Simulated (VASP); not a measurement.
# TiPd (P4/mmm) in VASP: notebook

TiPd is run at these levels: r2SCAN; tasks: single point.

Program: VASP 6.6.1. These are calculated values, not measurements. Logs are shortened: lines on timing, memory, paths and dates and some standing lists are left out, and cuts for length are marked.

**1. The cell of the first run**

The structure is tetragonal, space group P4/mmm (No. 123). The conventional cell has a = 3.180 Å, b = 3.180 Å, c = 3.148 Å, α = 90.00°, β = 90.00°, γ = 90.00°. Ti (site symmetry 4/mmm) has 8 Pd at 2.74 Å and 6 Ti at 3.15 to 3.18 Å within 3.6 Å. Pd (site symmetry 4/mmm) has 8 Ti at 2.74 Å and 6 Pd at 3.15 to 3.18 Å within 3.6 Å.

**2. Single point, r2SCAN (strain -0.0100 x Voigt [0, 0, 1, 0, 0, 0])**

File POSCAR:

```
TiPd
1.0
    3.1800000000      0.0000000000      0.0000000000
    0.0000000000      3.1800000000      0.0000000000
    0.0000000000      0.0000000000      3.1482000000
Ti Pd
1 1
Direct
    0.5000000000      0.5000000000      0.5000000000
    0.0000000000      0.0000000000      0.0000000000
```

File INCAR.step1:

```
  PREC = Accurate
  ENCUT = 520
  ISMEAR = 0
  SIGMA = 0.15
  LREAL = F
  LASPH = T
  NELM = 60
  NBANDS = 18
  GGA = PE
  ALGO = Normal
  EDIFF = 1E-4
  LWAVE = T
  LCHARG = F
```

File INCAR.step2:

```
  PREC = Accurate
  ENCUT = 520
  EDIFF = 1E-7
  ISMEAR = 0
  SIGMA = 0.15
  LREAL = F
  LASPH = T
  NELM = 60
  ALGO = Normal
  ISIF = 2
  LWAVE = F
  LCHARG = F
  METAGGA = R2SCAN
  LMIXTAU = T
  NBANDS = 18
  ISTART = 1
```

File KPOINTS:

```
regular mesh
0
Gamma
  16 16 16
```

Potentials or basis: VASP PAW PBE potentials, release 64 (Ti_sv, Pd).

Run with:

```
$ cat potpaw_PBE.64/Ti_sv/POTCAR potpaw_PBE.64/Pd/POTCAR > POTCAR
$ cp INCAR.step1 INCAR
$ mpirun -np 1 vasp_std > vasp.out
$ cp INCAR.step2 INCAR
$ mpirun -np 1 vasp_std > vasp.out
```

OUTCAR:

```text
PREC = Accurate
   ENCUT = 520
   EDIFF = 1E-7
   ISMEAR = 0
   LREAL = F
   LASPH = T
   NELM = 60
   ISIF = 2
   METAGGA = R2SCAN
   ISTART = 1

 ion  position               nearest neighbor table
   1  0.500  0.500  0.500-   2 2.74   2 2.74   2 2.74   2 2.74   2 2.74   2 2.74   2 2.74   2 2.74

   2  0.000  0.000  0.000-   1 2.74   1 2.74   1 2.74   1 2.74   1 2.74   1 2.74   1 2.74   1 2.74

  LATTYP: Found a simple tetragonal cell.
 ALAT       =     3.1800000000
 C/A-ratio  =     0.9900000000

  Lattice vectors:

 A1 = (   3.1800000000,   0.0000000000,   0.0000000000)
 A2 = (   0.0000000000,   3.1800000000,   0.0000000000)
 A3 = (   0.0000000000,   0.0000000000,   3.1482000000)

Analysis of symmetry for initial positions (statically):
=====================================================================
 Subroutine PRICEL returns:
 Original cell was already a primitive cell.

 Routine SETGRP: Setting up the symmetry group for a
 simple tetragonal supercell.

 Subroutine GETGRP returns: Found 16 space group operations
 (whereof 16 operations were pure point group operations)
 out of a pool of 16 trial point group operations.

The static configuration has the point symmetry D_4h.

Analysis of symmetry for dynamics (positions and initial velocities):
=====================================================================
 Subroutine PRICEL returns:
 Original cell was already a primitive cell.

 Routine SETGRP: Setting up the symmetry group for a
 simple tetragonal supercell.

 Subroutine GETGRP returns: Found 16 space group operations
 (whereof 16 operations were pure point group operations)
 out of a pool of 16 trial point group operations.

The dynamic configuration has the point symmetry D_4h.

 Subroutine INISYM returns: Found 16 space group operations
 (whereof 16 operations are pure point group operations),
 and found     1 'primitive' translations

----------------------------------------------------------------------------------------

                                     Primitive cell

  volume of cell :      31.8359

  direct lattice vectors                    reciprocal lattice vectors
     3.180000000  0.000000000  0.000000000     0.314465409  0.000000000  0.000000000
     0.000000000  3.180000000  0.000000000     0.000000000  0.314465409  0.000000000
     0.000000000  0.000000000  3.148200000     0.000000000  0.000000000  0.317641827

  length of vectors
     3.180000000  3.180000000  3.148200000     0.314465409  0.314465409  0.317641827

  position of ions in fractional coordinates (direct lattice)
     0.500000000  0.500000000  0.500000000
     0.000000000  0.000000000  0.000000000

  ion indices of the primitive-cell ions
   primitive index   ion index
                 1           1
                 2           2

----------------------------------------------------------------------------------------

 KPOINTS: regular mesh

Automatic generation of k-mesh.
 Grid dimensions read from file:
 generate k-points for:   16   16   16

 Generating k-lattice:

  Cartesian coordinates                     Fractional coordinates (reciprocal lattice)
     0.019654088  0.000000000  0.000000000     0.062500000  0.000000000  0.000000000
     0.000000000  0.019654088  0.000000000     0.000000000  0.062500000  0.000000000
     0.000000000  0.000000000  0.019852614     0.000000000  0.000000000  0.062500000

  Length of vectors
     0.019654088  0.019654088  0.019852614

  Shift w.r.t. Gamma in fractional coordinates (k-lattice)
     0.000000000  0.000000000  0.000000000

 Subroutine IBZKPT returns following result:
 ===========================================

 Found    405 irreducible k-points:

 Following reciprocal coordinates:
            Coordinates               Weight
  0.000000  0.000000  0.000000      1.000000
  0.062500  0.000000  0.000000      4.000000
  0.125000  0.000000  0.000000      4.000000
  0.187500  0.000000  0.000000      4.000000
  0.250000  0.000000  0.000000      4.000000
  0.312500  0.000000  0.000000      4.000000
[... 16 lines left out ...]
  0.437500  0.125000  0.000000      8.000000
  0.500000  0.125000  0.000000      4.000000
 [... further k-points ...]
   k-points           NKPTS =    405   k-points in BZ     NKDIM =    405   number of bands    NBANDS=     18
   number of dos      NEDOS =    301   number of ions     NIONS =      2
   total plane-waves  NPLWV =  13824
   dimension x,y,z NGX =    24 NGY =   24 NGZ =   24
   dimension x,y,z NGXF=    48 NGYF=   48 NGZF=   48
   ions per type =               1   1
   NGX,Y,Z   is equivalent  to a cutoff of  12.55, 12.55, 12.67 a.u.
   NGXF,Y,Z  is equivalent  to a cutoff of  25.09, 25.09, 25.35 a.u.
 SYSTEM =  unknown system
   PREC   = accura    normal or accurate (medium, high low for compatibility)
   ISTART =      1    job   : 0-new  1-cont  2-samecut
   ICHARG =      0    charge: 1-file 2-atom 10-const
   ISPIN  =      1    spin polarized calculation?
[... 94 lines left out ...]
     17      18.7639      0.00000
     18      19.0657      0.00000

 k-point     4 :       0.1875    0.0000    0.0000
  band No.  band energies     occupation
      1     -50.2136      2.00000
      2     -25.3776      2.00000
      3     -25.3236      2.00000
      4     -25.3080      2.00000
      5       2.6647      2.00000
      6       4.5789      2.00000
[... 10 lines left out ...]
     17      19.5626      0.00000
     18      19.8520      0.00000

 k-point     5 :       0.2500    0.0000    0.0000
  band No.  band energies     occupation
      1     -50.2106      2.00000
      2     -25.4092      2.00000
      3     -25.3219      2.00000
      4     -25.3063      2.00000
      5       3.1168      2.00000
      6       4.7404      2.00000
[... 10 lines left out ...]
     17      20.5437      0.00000
     18      20.8238      0.00000

 k-point     6 :       0.3125    0.0000    0.0000
  band No.  band energies     occupation
      1     -50.2077      2.00000
      2     -25.4406      2.00000
      3     -25.3201      2.00000
      4     -25.3045      2.00000
      5       3.6252      2.00000
      6       4.9187      2.00000
[... 10 lines left out ...]
     17      21.6486      0.00000
     18      21.9232      0.00000

 k-point     7 :       0.3750    0.0000    0.0000
  band No.  band energies     occupation
      1     -50.2053      2.00000
      2     -25.4671      2.00000
      3     -25.3187      2.00000
      4     -25.3031      2.00000
      5       4.1045      2.00000
      6       5.0869      2.00000
[... 10 lines left out ...]
     17      22.8289      0.00000
     18      23.1011      0.00000

 k-point     8 :       0.4375    0.0000    0.0000
  band No.  band energies     occupation
      1     -50.2036      2.00000
      2     -25.4848      2.00000
      3     -25.3177      2.00000
      4     -25.3021      2.00000
      5       4.4410      2.00000
      6       5.2107      2.00000
[... 10 lines left out ...]
     17      24.0178      0.00000
     18      24.2888      0.00000
[... 229 lines left out ...]
     17      18.2541      0.00000
     18      20.3336      0.00000

 k-point    20 :       0.2500    0.1250    0.0000
  band No.  band energies     occupation
      1     -50.2086      2.00000
      2     -25.4066      2.00000
      3     -25.3447      2.00000
      4     -25.3044      2.00000
      5       3.3455      2.00000
      6       4.8320      2.00000
[... 10 lines left out ...]
     17      19.0512      0.00000
     18      21.2049      0.00000

 k-point    21 :       0.3125    0.1250    0.0000
  band No.  band energies     occupation
      1     -50.2058      2.00000
      2     -25.4375      2.00000
      3     -25.3425      2.00000
      4     -25.3025      2.00000
      5       3.8090      2.00000
      6       4.9889      2.00000
[... 10 lines left out ...]
     17      19.9261      0.00000
     18      22.2195      0.00000

 k-point    22 :       0.3750    0.1250    0.0000
  band No.  band energies     occupation
      1     -50.2034      2.00000
      2     -25.4635      2.00000
      3     -25.3406      2.00000
      4     -25.3009      2.00000
      5       4.2390      2.00000
      6       5.1422      2.00000
[... 10 lines left out ...]
     17      20.8147      0.00000
     18      23.3307      0.00000

 k-point    23 :       0.4375    0.1250    0.0000
  band No.  band energies     occupation
      1     -50.2017      2.00000
      2     -25.4809      2.00000
      3     -25.3394      2.00000
      4     -25.2997      2.00000
      5       4.5479      2.00000
      6       5.2776      2.00000
[... 10 lines left out ...]
     17      21.6612      0.00000
     18      23.6493      0.00000

 k-point    24 :       0.5000    0.1250    0.0000
  band No.  band energies     occupation
      1     -50.2012      2.00000
      2     -25.4869      2.00000
      3     -25.3389      2.00000
      4     -25.2994      2.00000
      5       4.6618      2.00000
      6       5.3793      2.00000
[... 10 lines left out ...]
     17      22.1969      0.00000
     18      23.1288      0.00000

 [... further k-points ...]

------------------------ aborting loop because EDIFF is reached ----------------------------------------

  FORCE on cell =-STRESS in cart. coord.  units (eV):
  Direction    XX          YY          ZZ          XY          YZ          ZX
  --------------------------------------------------------------------------------------
  -------------------------------------------------------------------------------------
  Total       -0.2827839     -0.2827839     -0.3518468      0.0000000      0.0000000      0.0000000
  in kB      -14.2314344    -14.2314344    -17.7071099      0.0000000      0.0000000      0.0000000
  external PRESSURE =     -15.3899929 kB  Pullay stress =       0.0000000 kB

 VOLUME and BASIS-vectors are now :
 -----------------------------------------------------------------------------
  energy-cutoff  :      520.00
  volume of cell :       31.84
      direct lattice vectors                 reciprocal lattice vectors
     3.180000000  0.000000000  0.000000000     0.314465409  0.000000000  0.000000000
     0.000000000  3.180000000  0.000000000     0.000000000  0.314465409  0.000000000
     0.000000000  0.000000000  3.148200000     0.000000000  0.000000000  0.317641827

 POSITION                                       TOTAL-FORCE (eV/Angst)
 -----------------------------------------------------------------------------------
      1.59000      1.59000      1.57410         0.000000      0.000000      0.000000
      0.00000      0.00000      0.00000         0.000000      0.000000      0.000000
 -----------------------------------------------------------------------------------
    total drift:                                0.000000      0.000000     -0.000000

  FREE ENERGIE OF THE ION-ELECTRON SYSTEM (eV)
  ---------------------------------------------------
  free  energy   TOTEN  =       -36.8578243441 eV

  energy  without entropy=      -36.8253695794  energy(sigma->0) =      -36.84159696
```

It took 4.7 min on 1 thread of Intel Xeon Platinum 8559C (Emerald Rapids), shared host; peak memory 0.34 GiB.

Results:

```
Free energy            : -36.8578 eV
Pressure               : -1.5 GPa
Band gap on the k mesh : zero (bands 11 and 12 overlap by 2.29 eV)
```

Levels at points of the mesh, in eV from the Fermi level:
```csv
k point,band 9,band 10,band 11,band 12,band 13,band 14
"(0.00, 0.00, 0.00)",-3.20,-3.20,0.48,0.55,2.19,2.20
"(0.50, 0.00, 0.00)",-3.52,-2.81,-0.85,-0.69,0.36,0.44
"(0.50, 0.50, 0.00)",-2.11,-0.83,0.29,0.29,0.90,2.23
"(0.00, 0.00, 0.50)",-3.58,-2.83,-0.82,-0.55,0.35,0.35
"(0.50, 0.00, 0.50)",-2.07,-0.75,0.36,0.37,0.99,2.22
"(0.50, 0.50, 0.50)",-2.01,-1.82,-1.82,-1.79,2.46,2.50
```

Caveat: the cell differs from its parent crystal (strain -0.0100 x Voigt [0, 0, 1, 0, 0, 0]); the PAW data sets were made with another functional, which shifts forces and pressure a little.

**3. Single point, r2SCAN (strain +0.0100 x Voigt [0, 0, 1, 0, 0, 0])**

POSCAR: that of step 2 with these lines changed.

```diff
@@ -4,3 +4,3 @@
     0.0000000000      3.1800000000      0.0000000000
-    0.0000000000      0.0000000000      3.1482000000
+    0.0000000000      0.0000000000      3.2118000000
 Ti Pd
```

File INCAR.step1:

```
SYSTEM = TiPd
PREC     = Accurate       ! precision mode
ENCUT    = 520            ! plane-wave cutoff, eV
ISMEAR   = 0              ! smearing method
SIGMA    = 0.15           ! smearing width, eV
LREAL    = .FALSE.        ! projectors in reciprocal space
LASPH    = .TRUE.         ! aspherical terms in the spheres
NELM     = 80             ! most SCF steps
NBANDS   = 18             ! bands
GGA      = PE             ! functional
ALGO     = Normal         ! electronic algorithm
EDIFF    = 1E-4           ! SCF threshold, eV
LWAVE    = .TRUE.         ! write WAVECAR
LCHARG   = .FALSE.        ! write CHGCAR
```

File INCAR.step2:

```
SYSTEM = TiPd
PREC     = Accurate       ! precision mode
ENCUT    = 520            ! plane-wave cutoff, eV
EDIFF    = 1E-6           ! SCF threshold, eV
ISMEAR   = 0              ! smearing method
SIGMA    = 0.15           ! smearing width, eV
LREAL    = .FALSE.        ! projectors in reciprocal space
LASPH    = .TRUE.         ! aspherical terms in the spheres
NELM     = 80             ! most SCF steps
ALGO     = Normal         ! electronic algorithm
ISIF     = 2              ! what is computed and relaxed
LWAVE    = .FALSE.        ! write WAVECAR
LCHARG   = .FALSE.        ! write CHGCAR
METAGGA  = R2SCAN         ! meta-GGA
LMIXTAU  = .TRUE.       
NBANDS   = 18             ! bands
ISTART   = 1
```

File KPOINTS:

```
regular mesh
0
G
  16 16 16
  0 0 0
```

Potentials or basis: VASP PAW PBE potentials, release 64 (Ti_sv, Pd).

Run with:

```
$ cat potpaw_PBE.64/Ti_sv/POTCAR potpaw_PBE.64/Pd/POTCAR > POTCAR
$ cp INCAR.step1 INCAR
$ mpirun -np 1 vasp_std > vasp.out
$ cp INCAR.step2 INCAR
$ mpirun -np 1 vasp_std > vasp.out
```

It took 4.9 min on 1 thread of Intel Xeon Platinum 8559C (Emerald Rapids), shared host; peak memory 0.35 GiB.

The run converged. Its results:

- Free energy: -36.8457 eV
- Pressure: -4.6 GPa
- Band gap on the k mesh: zero (bands 11 and 12 overlap by 2.22 eV)

Stress tensor (GPa, compression positive):
```
-4.66  0.00  0.00
 0.00 -4.66  0.00
 0.00  0.00 -4.45
```

Levels at points of the mesh, in eV from the Fermi level:
| k point | band 9 | band 10 | band 11 | band 12 | band 13 | band 14 |
| --- | --- | --- | --- | --- | --- | --- |
| (0.00, 0.00, 0.00) | -3.16 | -3.11 | 0.47 | 0.54 | 2.13 | 2.13 |
| (0.50, 0.00, 0.00) | -3.47 | -2.77 | -0.79 | -0.61 | 0.32 | 0.40 |
| (0.50, 0.50, 0.00) | -2.02 | -0.72 | 0.39 | 0.39 | 1.00 | 2.15 |
| (0.00, 0.00, 0.50) | -3.46 | -2.74 | -0.82 | -0.74 | 0.41 | 0.41 |
| (0.50, 0.00, 0.50) | -2.06 | -0.80 | 0.31 | 0.32 | 0.91 | 2.15 |
| (0.50, 0.50, 0.50) | -1.98 | -1.78 | -1.75 | -1.75 | 2.40 | 2.44 |

Caveat: the cell differs from its parent crystal (strain +0.0100 x Voigt [0, 0, 1, 0, 0, 0]); the cell stands under tension; the PAW data sets were made with another functional, which shifts forces and pressure a little.

**4. Single point, r2SCAN (strain +0.0200 x Voigt [0, 0, 1, 0, 0, 0])**

POSCAR: that of step 3 with these lines changed.

```diff
@@ -4,3 +4,3 @@
     0.0000000000      3.1800000000      0.0000000000
-    0.0000000000      0.0000000000      3.2118000000
+    0.0000000000      0.0000000000      3.2436000000
 Ti Pd
```

File INCAR.step1:

```
SYSTEM = TiPd
PREC = Accurate
ENCUT = 520
ISMEAR = 0
SIGMA = 0.15
LREAL = .False.
LASPH = .True.
NELM = 100
NBANDS = 18
GGA = PE
ALGO = Normal
EDIFF = 1E-4
LWAVE = .True.
LCHARG = .False.
```

File INCAR.step2:

```
SYSTEM = TiPd
PREC = Accurate
ENCUT = 520
EDIFF = 1E-6
ISMEAR = 0
SIGMA = 0.15
LREAL = .False.
LASPH = .True.
NELM = 100
ALGO = Normal
ISIF = 2
LWAVE = .False.
LCHARG = .True.
METAGGA = R2SCAN
LMIXTAU = .True.
LELF = .True.
LVHAR = .True.
NBANDS = 18
ISTART = 1
```

File KPOINTS:

```
regular mesh
0
Gamma
  16 16 16
  0 0 0
```

Run with:

```
$ cat potpaw_PBE.64/Ti_sv/POTCAR potpaw_PBE.64/Pd/POTCAR > POTCAR
$ cp INCAR.step1 INCAR
$ mpirun -np 1 vasp_std > vasp.out
$ cp INCAR.step2 INCAR
$ mpirun -np 1 vasp_std > vasp.out
```

It took 5.7 min on 1 thread of Intel Xeon Platinum 8559C (Emerald Rapids), shared host; peak memory 0.35 GiB.

It converged, with:

```
Free energy            : -36.8356 eV
Pressure               : -6.0 GPa
Band gap on the k mesh : zero (bands 11 and 12 overlap by 2.15 eV)
```

Stress tensor (GPa, compression positive):
```
-6.10  0.00  0.00
 0.00 -6.10  0.00
 0.00  0.00 -5.79
```

Levels at points of the mesh, in eV from the Fermi level:
```
           k point  band 8  band 9  band 10  band 11  band 12  band 13  band 14  band 15
(0.00, 0.00, 0.00)   -3.14   -3.14    -3.05     0.43     0.56     2.10     2.10     2.12
(0.50, 0.00, 0.00)   -3.51   -3.42    -2.75    -0.76    -0.58     0.27     0.42     1.51
(0.50, 0.50, 0.00)   -4.14   -1.99    -0.67     0.43     0.43     1.04     2.11     2.11
(0.00, 0.00, 0.50)   -3.40   -3.40    -2.70    -0.83    -0.82     0.43     0.43     1.58
(0.50, 0.00, 0.50)   -3.99   -2.06    -0.81     0.29     0.30     0.87     2.11     2.14
(0.50, 0.50, 0.50)   -2.03   -1.95    -1.78    -1.71    -1.71     2.35     2.43     7.00
```

Caveat: the cell differs from its parent crystal (strain +0.0200 x Voigt [0, 0, 1, 0, 0, 0]); the cell stands under tension; the PAW data sets were made with another functional, which shifts forces and pressure a little.

**5. The runs side by side**

| cell | gap on the mesh (eV) | pressure (GPa) |
| --- | --- | --- |
| a = 3.180, b = 3.180, c = 3.148 Å, 2 atoms | none | -1.5 |
| a = 3.180, b = 3.180, c = 3.212 Å, 2 atoms | none | -4.6 |
| a = 3.180, b = 3.180, c = 3.244 Å, 2 atoms | none | -6.0 |

Alike in all rows: task single point; level r2SCAN; potentials or basis VASP PAW PBE potentials, release 64 (Ti_sv, Pd); no spin polarisation; k mesh 16 × 16 × 16; cutoff (eV) 520; smearing gaussian 0.15 eV.

Caveats: the PAW data sets were made with another functional, which shifts forces and pressure a little; the cell stands under tension (at least some runs).

Absolute energies hang on the potentials; compare differences alone.
